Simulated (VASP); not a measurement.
# YAu (Pm-3m) in VASP: a series of runs

YAu is run at these levels: PBEsol; tasks: single point.

Everything below comes from runs of VASP 6.6.1. Logs are shortened: lines on timing, memory, paths and dates and some standing lists are left out, and cuts for length are marked.

## 1. The cell of the first run

The structure is cubic, space group Pm-3m (No. 221). Conventional cell: a = 2.916 Å, b = 2.916 Å, c = 2.916 Å, α = 90.00°, β = 90.00°, γ = 90.00°. Within 3.3 Å of Y (site symmetry m-3m) lie 8 Au at 2.53 Å and 6 Y at 2.92 Å. Au (site symmetry m-3m) has 8 Y at 2.53 Å and 6 Au at 2.92 Å within 3.3 Å.

## 2. Single point, PBEsol

File INCAR:

```
SYSTEM = YAu
PREC = Accurate
ENCUT = 520
EDIFF = 1E-6
ISMEAR = -1
SIGMA = 0.05
LREAL = .False.
LASPH = .True.
NELM = 100
ALGO = Normal
ISIF = 2
LWAVE = .False.
LCHARG = .False.
GGA = PS
NBANDS = 18
```

File KPOINTS:

```
regular mesh
0
Gamma
  10 10 10
  0 0 0
```

File POSCAR:

```
YAu
1.0
    2.9159644021      0.0000000000      0.0000000000
    0.0000000000      2.9159644021      0.0000000000
    0.0000000000      0.0000000000      2.9159644021
Y Au
1 1
Direct
    0.5000000000      0.5000000000      0.5000000000
    0.0000000000      0.0000000000      0.0000000000
```

Potentials or basis: VASP PAW PBE potentials, release 64 (Y_sv, Au).

Started as:

```
cat potpaw_PBE.64/Y_sv/POTCAR potpaw_PBE.64/Au/POTCAR > POTCAR
mpirun -np 1 vasp_std > vasp.out
```

OUTCAR:

```text
SYSTEM = YAu
   PREC = Accurate
   ENCUT = 520
   EDIFF = 1E-6
   ISMEAR = -1
   LREAL = .False.
   LASPH = .True.
   NELM = 100
   ISIF = 2
   GGA = PS

 ion  position               nearest neighbor table
   1  0.500  0.500  0.500-   2 2.53   2 2.53   2 2.53   2 2.53   2 2.53   2 2.53   2 2.53   2 2.53

   2  0.000  0.000  0.000-   1 2.53   1 2.53   1 2.53   1 2.53   1 2.53   1 2.53   1 2.53   1 2.53

  LATTYP: Found a simple cubic cell.
 ALAT       =     2.9159644021

  Lattice vectors:

 A1 = (   2.9159644021,   0.0000000000,   0.0000000000)
 A2 = (   0.0000000000,   2.9159644021,   0.0000000000)
 A3 = (   0.0000000000,   0.0000000000,   2.9159644021)

Analysis of symmetry for initial positions (statically):
=====================================================================
 Subroutine PRICEL returns:
 Original cell was already a primitive cell.

 Routine SETGRP: Setting up the symmetry group for a
 simple cubic supercell.

 Subroutine GETGRP returns: Found 48 space group operations
 (whereof 48 operations were pure point group operations)
 out of a pool of 48 trial point group operations.

The static configuration has the point symmetry O_h .

Analysis of symmetry for dynamics (positions and initial velocities):
=====================================================================
 Subroutine PRICEL returns:
 Original cell was already a primitive cell.

 Routine SETGRP: Setting up the symmetry group for a
 simple cubic supercell.

 Subroutine GETGRP returns: Found 48 space group operations
 (whereof 48 operations were pure point group operations)
 out of a pool of 48 trial point group operations.

The dynamic configuration has the point symmetry O_h .

 Subroutine INISYM returns: Found 48 space group operations
 (whereof 48 operations are pure point group operations),
 and found     1 'primitive' translations

----------------------------------------------------------------------------------------

                                     Primitive cell

  volume of cell :      24.7940

  direct lattice vectors                    reciprocal lattice vectors
     2.915964402  0.000000000  0.000000000     0.342939715  0.000000000  0.000000000
     0.000000000  2.915964402  0.000000000     0.000000000  0.342939715  0.000000000
     0.000000000  0.000000000  2.915964402     0.000000000  0.000000000  0.342939715

  length of vectors
     2.915964402  2.915964402  2.915964402     0.342939715  0.342939715  0.342939715

  position of ions in fractional coordinates (direct lattice)
     0.500000000  0.500000000  0.500000000
     0.000000000  0.000000000  0.000000000

  ion indices of the primitive-cell ions
   primitive index   ion index
                 1           1
                 2           2

----------------------------------------------------------------------------------------

 KPOINTS: regular mesh

Automatic generation of k-mesh.
 Grid dimensions read from file:
 generate k-points for:   10   10   10

 Generating k-lattice:

  Cartesian coordinates                     Fractional coordinates (reciprocal lattice)
     0.034293971  0.000000000  0.000000000     0.100000000  0.000000000  0.000000000
     0.000000000  0.034293971  0.000000000     0.000000000  0.100000000  0.000000000
     0.000000000  0.000000000  0.034293971     0.000000000  0.000000000  0.100000000

  Length of vectors
     0.034293971  0.034293971  0.034293971

  Shift w.r.t. Gamma in fractional coordinates (k-lattice)
     0.000000000  0.000000000  0.000000000

 Subroutine IBZKPT returns following result:
 ===========================================

 Found     56 irreducible k-points:

 Following reciprocal coordinates:
            Coordinates               Weight
  0.000000  0.000000  0.000000      1.000000
  0.100000  0.000000  0.000000      6.000000
  0.200000  0.000000  0.000000      6.000000
  0.300000  0.000000  0.000000      6.000000
  0.400000  0.000000  0.000000      6.000000
  0.500000  0.000000  0.000000      3.000000
[... 16 lines left out ...]
  0.200000  0.100000  0.100000     24.000000
  0.300000  0.100000  0.100000     24.000000
 [... further k-points ...]
   k-points           NKPTS =     56   k-points in BZ     NKDIM =     56   number of bands    NBANDS=     18
   number of dos      NEDOS =    301   number of ions     NIONS =      2
   total plane-waves  NPLWV =  13824
   dimension x,y,z NGX =    24 NGY =   24 NGZ =   24
   dimension x,y,z NGXF=    48 NGYF=   48 NGZF=   48
   ions per type =               1   1
   NGX,Y,Z   is equivalent  to a cutoff of  13.68, 13.68, 13.68 a.u.
   NGXF,Y,Z  is equivalent  to a cutoff of  27.37, 27.37, 27.37 a.u.
 SYSTEM =  YAu
   PREC   = accura    normal or accurate (medium, high low for compatibility)
   ISTART =      0    job   : 0-new  1-cont  2-samecut
   ICHARG =      2    charge: 1-file 2-atom 10-const
   ISPIN  =      1    spin polarized calculation?
   LNONCOLLINEAR =      F non collinear calculations
   LSORBIT =      F    spin-orbit coupling
   LASPH  =      T    aspherical Exc in radial PAW
   ENCUT  =  520.0 eV  38.22 Ry    6.18 a.u.   5.42  5.42  5.42*2*pi/ulx,y,z
   NELM   =    100;   NELMIN=  2; NELMDL= -5     # of ELM steps
   EDIFF  = 0.1E-05   stopping-criterion for ELM
   LREAL  =      F    real-space projection
   EDIFFG = 0.1E-04   stopping-criterion for IOM
   NSW    =      0    number of steps for IOM
   IBRION =     -1    ionic relax: 0-MD 1-quasi-New 2-CG
   NFREE  =      0    steps in history (QN), initial steepest desc. (CG)
   ISIF   =      2    stress and relaxation
   ISYM   =      2    0-nonsym 1-usesym 2-fastsym
   POTIM  = 0.5000    time-step for ionic-motion
   TEBEG  =    0.0;   TEEND  =   0.0 temperature during run
   PSTRESS=    0.0 pullay stress
   NELECT =      22.0000    total number of electrons
   NUPDOWN=      -1.0000    fix difference up-down
   EMIN   =  10.00;   EMAX   =-10.00  energy-range for DOS
   EFERMI =   0.00;   METHOD = LEGACY
   ISMEAR =    -1;   SIGMA  =   0.05  broadening in eV -4-tet -1-fermi 0-gaus
   EFERMI_NEDOS =   21; number of points for ismear=-14 and -15
   IALGO  =     38    algorithm
   IMIX   =      4    mixing-type and parameters
     AMIX     =   0.40;   BMIX     =  1.00
     AMIX_MAG =   1.60;   BMIX_MAG =  1.00
  volume/ion in A,a.u.               =      12.40        83.66
  Fermi-wavevector in a.u.,A,eV,Ry     =   1.573138  2.972800 33.671200  2.474763
  Thomas-Fermi vector in A             =   2.674467
   LORBIT       =      0    0 simple, 1 ext, 2 COOP (PROOUT), +10 PAW based schemes
   GGA     = PS    functional components
   LHFCALC =     F    Hartree Fock is set to
   AEXX    =    0.0000 exact exchange contribution
   IVDW    =     0    specifies the selected vdW correction
   LEPSILON=     F    determine dielectric tensor
   LRPA    =     F    only Hartree local field effects (RPA)
 non-spin polarized calculation
  energy-cutoff  :      520.00
  volume of cell :       24.79
 maximum number of plane-waves:       691
 NGX is ok and might be reduce to    24
   NGX = 11   NGY = 11   NGZ = 11

 number of electron      21.9999999 magnetization

 Free energy of the ion-electron system (eV)
  ---------------------------------------------------
  ext. energy  EPLUGINS =         0.00000000
  ---------------------------------------------------
  free energy    TOTEN  =        -5.16611359 eV

  energy without entropy =       -5.15733689  energy(sigma->0) =       -5.16172524

 E-fermi :  13.7146     XC(G=0): -14.5122

 val. band max:       13.6987250154   @ k =   0.3000   0.3000   0.0000
 cond. band min:      13.7912533549   @ k =   0.2000   0.1000   0.0000
 fundamental gap:      0.0925283395
 Fermi energy:        13.7146279963

 k-point     1 :       0.0000    0.0000    0.0000
  band No.  band energies     occupation
      1     -28.7181      2.00000
      2      -8.0935      2.00000
      3      -8.0935      2.00000
      4      -8.0935      2.00000
      5       2.9007      2.00000
      6       2.9007      2.00000
[... 10 lines left out ...]
     17      23.3513      0.00000
     18      23.3513      0.00000

 k-point     2 :       0.1000    0.0000    0.0000
  band No.  band energies     occupation
      1     -28.6854      2.00000
      2      -8.4065      2.00000
      3      -8.0961      2.00000
      4      -8.0961      2.00000
      5       2.9928      2.00000
      6       3.2044      2.00000
[... 10 lines left out ...]
     17      25.2035      0.00000
     18      25.2035      0.00000

 k-point     3 :       0.2000    0.0000    0.0000
  band No.  band energies     occupation
      1     -28.5985      2.00000
      2      -9.1438      2.00000
      3      -8.1031      2.00000
      4      -8.1031      2.00000
      5       3.2506      2.00000
      6       4.0203      2.00000
[... 10 lines left out ...]
     17      27.4561      0.00000
     18      27.4561      0.00000

 k-point     4 :       0.3000    0.0000    0.0000
  band No.  band energies     occupation
      1     -28.4885      2.00000
      2      -9.9387      2.00000
      3      -8.1125      2.00000
      4      -8.1125      2.00000
      5       3.6113      2.00000
      6       5.1210      2.00000
[... 10 lines left out ...]
     17      29.1505      0.00000
     18      29.6747      0.00000

 k-point     5 :       0.4000    0.0000    0.0000
  band No.  band energies     occupation
      1     -28.3973      2.00000
      2     -10.5161      2.00000
      3      -8.1208      2.00000
      4      -8.1208      2.00000
      5       3.9505      2.00000
      6       6.0092      2.00000
[... 10 lines left out ...]
     17      29.6183      0.00000
     18      30.5330      0.00000

 k-point     6 :       0.5000    0.0000    0.0000
  band No.  band energies     occupation
      1     -28.3618      2.00000
      2     -10.7246      2.00000
      3      -8.1241      2.00000
      4      -8.1241      2.00000
      5       4.0953      2.00000
      6       6.3265      2.00000
[... 10 lines left out ...]
     17      28.9527      0.00000
     18      29.7779      0.00000

 k-point     7 :       0.1000    0.1000    0.0000
  band No.  band energies     occupation
      1     -28.6538      2.00000
      2      -8.4790      2.00000
      3      -8.3133      2.00000
      4      -8.0946      2.00000
      5       3.1800      2.00000
      6       3.4068      2.00000
[... 10 lines left out ...]
     17      25.1902      0.00000
     18      26.1596      0.00000

 k-point     8 :       0.2000    0.1000    0.0000
  band No.  band energies     occupation
      1     -28.5701      2.00000
      2      -9.1289      2.00000
      3      -8.3505      2.00000
      4      -8.0910      2.00000
      5       3.4472      2.00000
      6       4.1694      2.00000
[... 10 lines left out ...]
     17      26.7761      0.00000
     18      27.9336      0.00000
[... 229 lines left out ...]
     17      26.0954      0.00000
     18      27.5487      0.00000

 k-point    20 :       0.5000    0.4000    0.0000
  band No.  band energies     occupation
      1     -28.1714      2.00000
      2      -9.9720      2.00000
      3      -9.7349      2.00000
      4      -7.7271      2.00000
      5       3.0780      2.00000
      6       4.3119      2.00000
[... 10 lines left out ...]
     17      25.7718      0.00000
     18      26.4693      0.00000

 k-point    21 :       0.5000    0.5000    0.0000
  band No.  band energies     occupation
      1     -28.1507      2.00000
      2      -9.8844      2.00000
      3      -9.8844      2.00000
      4      -7.6819      2.00000
      5       2.8659      2.00000
      6       4.1543      2.00000
[... 10 lines left out ...]
     17      25.6251      0.00000
     18      25.6251      0.00000

 k-point    22 :       0.1000    0.1000    0.1000
  band No.  band energies     occupation
      1     -28.6233      2.00000
      2      -8.5228      2.00000
      3      -8.3151      2.00000
      4      -8.3151      2.00000
      5       3.4774      2.00000
      6       3.4774      2.00000
[... 10 lines left out ...]
     17      25.2118      0.00000
     18      25.7929      0.00000

 k-point    23 :       0.2000    0.1000    0.1000
  band No.  band energies     occupation
      1     -28.5423      2.00000
      2      -9.1063      2.00000
      3      -8.3578      2.00000
      4      -8.3202      2.00000
      5       3.6723      2.00000
      6       4.2631      2.00000
[... 10 lines left out ...]
     17      26.7638      0.00000
     18      27.4974      0.00000

 k-point    24 :       0.3000    0.1000    0.1000
  band No.  band energies     occupation
      1     -28.4398      2.00000
      2      -9.8430      2.00000
      3      -8.3272      2.00000
      4      -8.2984      2.00000
      5       3.9376      2.00000
      6       5.2092      2.00000
[... 10 lines left out ...]
     17      27.9464      0.00000
     18      28.4259      0.00000

 [... further k-points ...]

------------------------ aborting loop because EDIFF is reached ----------------------------------------

  FORCE on cell =-STRESS in cart. coord.  units (eV):
  Direction    XX          YY          ZZ          XY          YZ          ZX
  --------------------------------------------------------------------------------------
  -------------------------------------------------------------------------------------
  Total       30.4682546     30.4682546     30.4682546     -0.0000000      0.0000000      0.0000000
  in kB     1968.8448973   1968.8448973   1968.8448973     -0.0000000      0.0000000      0.0000000
  external PRESSURE =    1968.8448973 kB  Pullay stress =       0.0000000 kB

 VOLUME and BASIS-vectors are now :
 -----------------------------------------------------------------------------
  energy-cutoff  :      520.00
  volume of cell :       24.79
      direct lattice vectors                 reciprocal lattice vectors
     2.915964402  0.000000000  0.000000000     0.342939715  0.000000000  0.000000000
     0.000000000  2.915964402  0.000000000     0.000000000  0.342939715  0.000000000
     0.000000000  0.000000000  2.915964402     0.000000000  0.000000000  0.342939715

 POSITION                                       TOTAL-FORCE (eV/Angst)
 -----------------------------------------------------------------------------------
      1.45798      1.45798      1.45798         0.000000      0.000000      0.000000
      0.00000      0.00000      0.00000         0.000000      0.000000      0.000000
 -----------------------------------------------------------------------------------
    total drift:                                0.000000      0.000000     -0.000000

  FREE ENERGIE OF THE ION-ELECTRON SYSTEM (eV)
  ---------------------------------------------------
  free  energy   TOTEN  =        -5.1661135948 eV

  energy  without entropy=       -5.1573368944  energy(sigma->0) =       -5.16172524
```

Run time: 13 s. Hardware: 1 thread of Intel Xeon Platinum 8488C (Sapphire Rapids), shared host; peak memory 0.17 GiB.

What came out:

```yaml
Free_energy: -5.1661 eV
Pressure: 196.9 GPa
Band_gap_on_the_k_mesh: zero (bands 11 and 12 overlap by 6.44 eV)
```

Caveat: the cell stands under pressure; the PAW data sets were made with another functional, which shifts forces and pressure a little; spin-orbit coupling is left out, which moves the levels of the heavy elements.

(Part 1 of 2 ends here.)
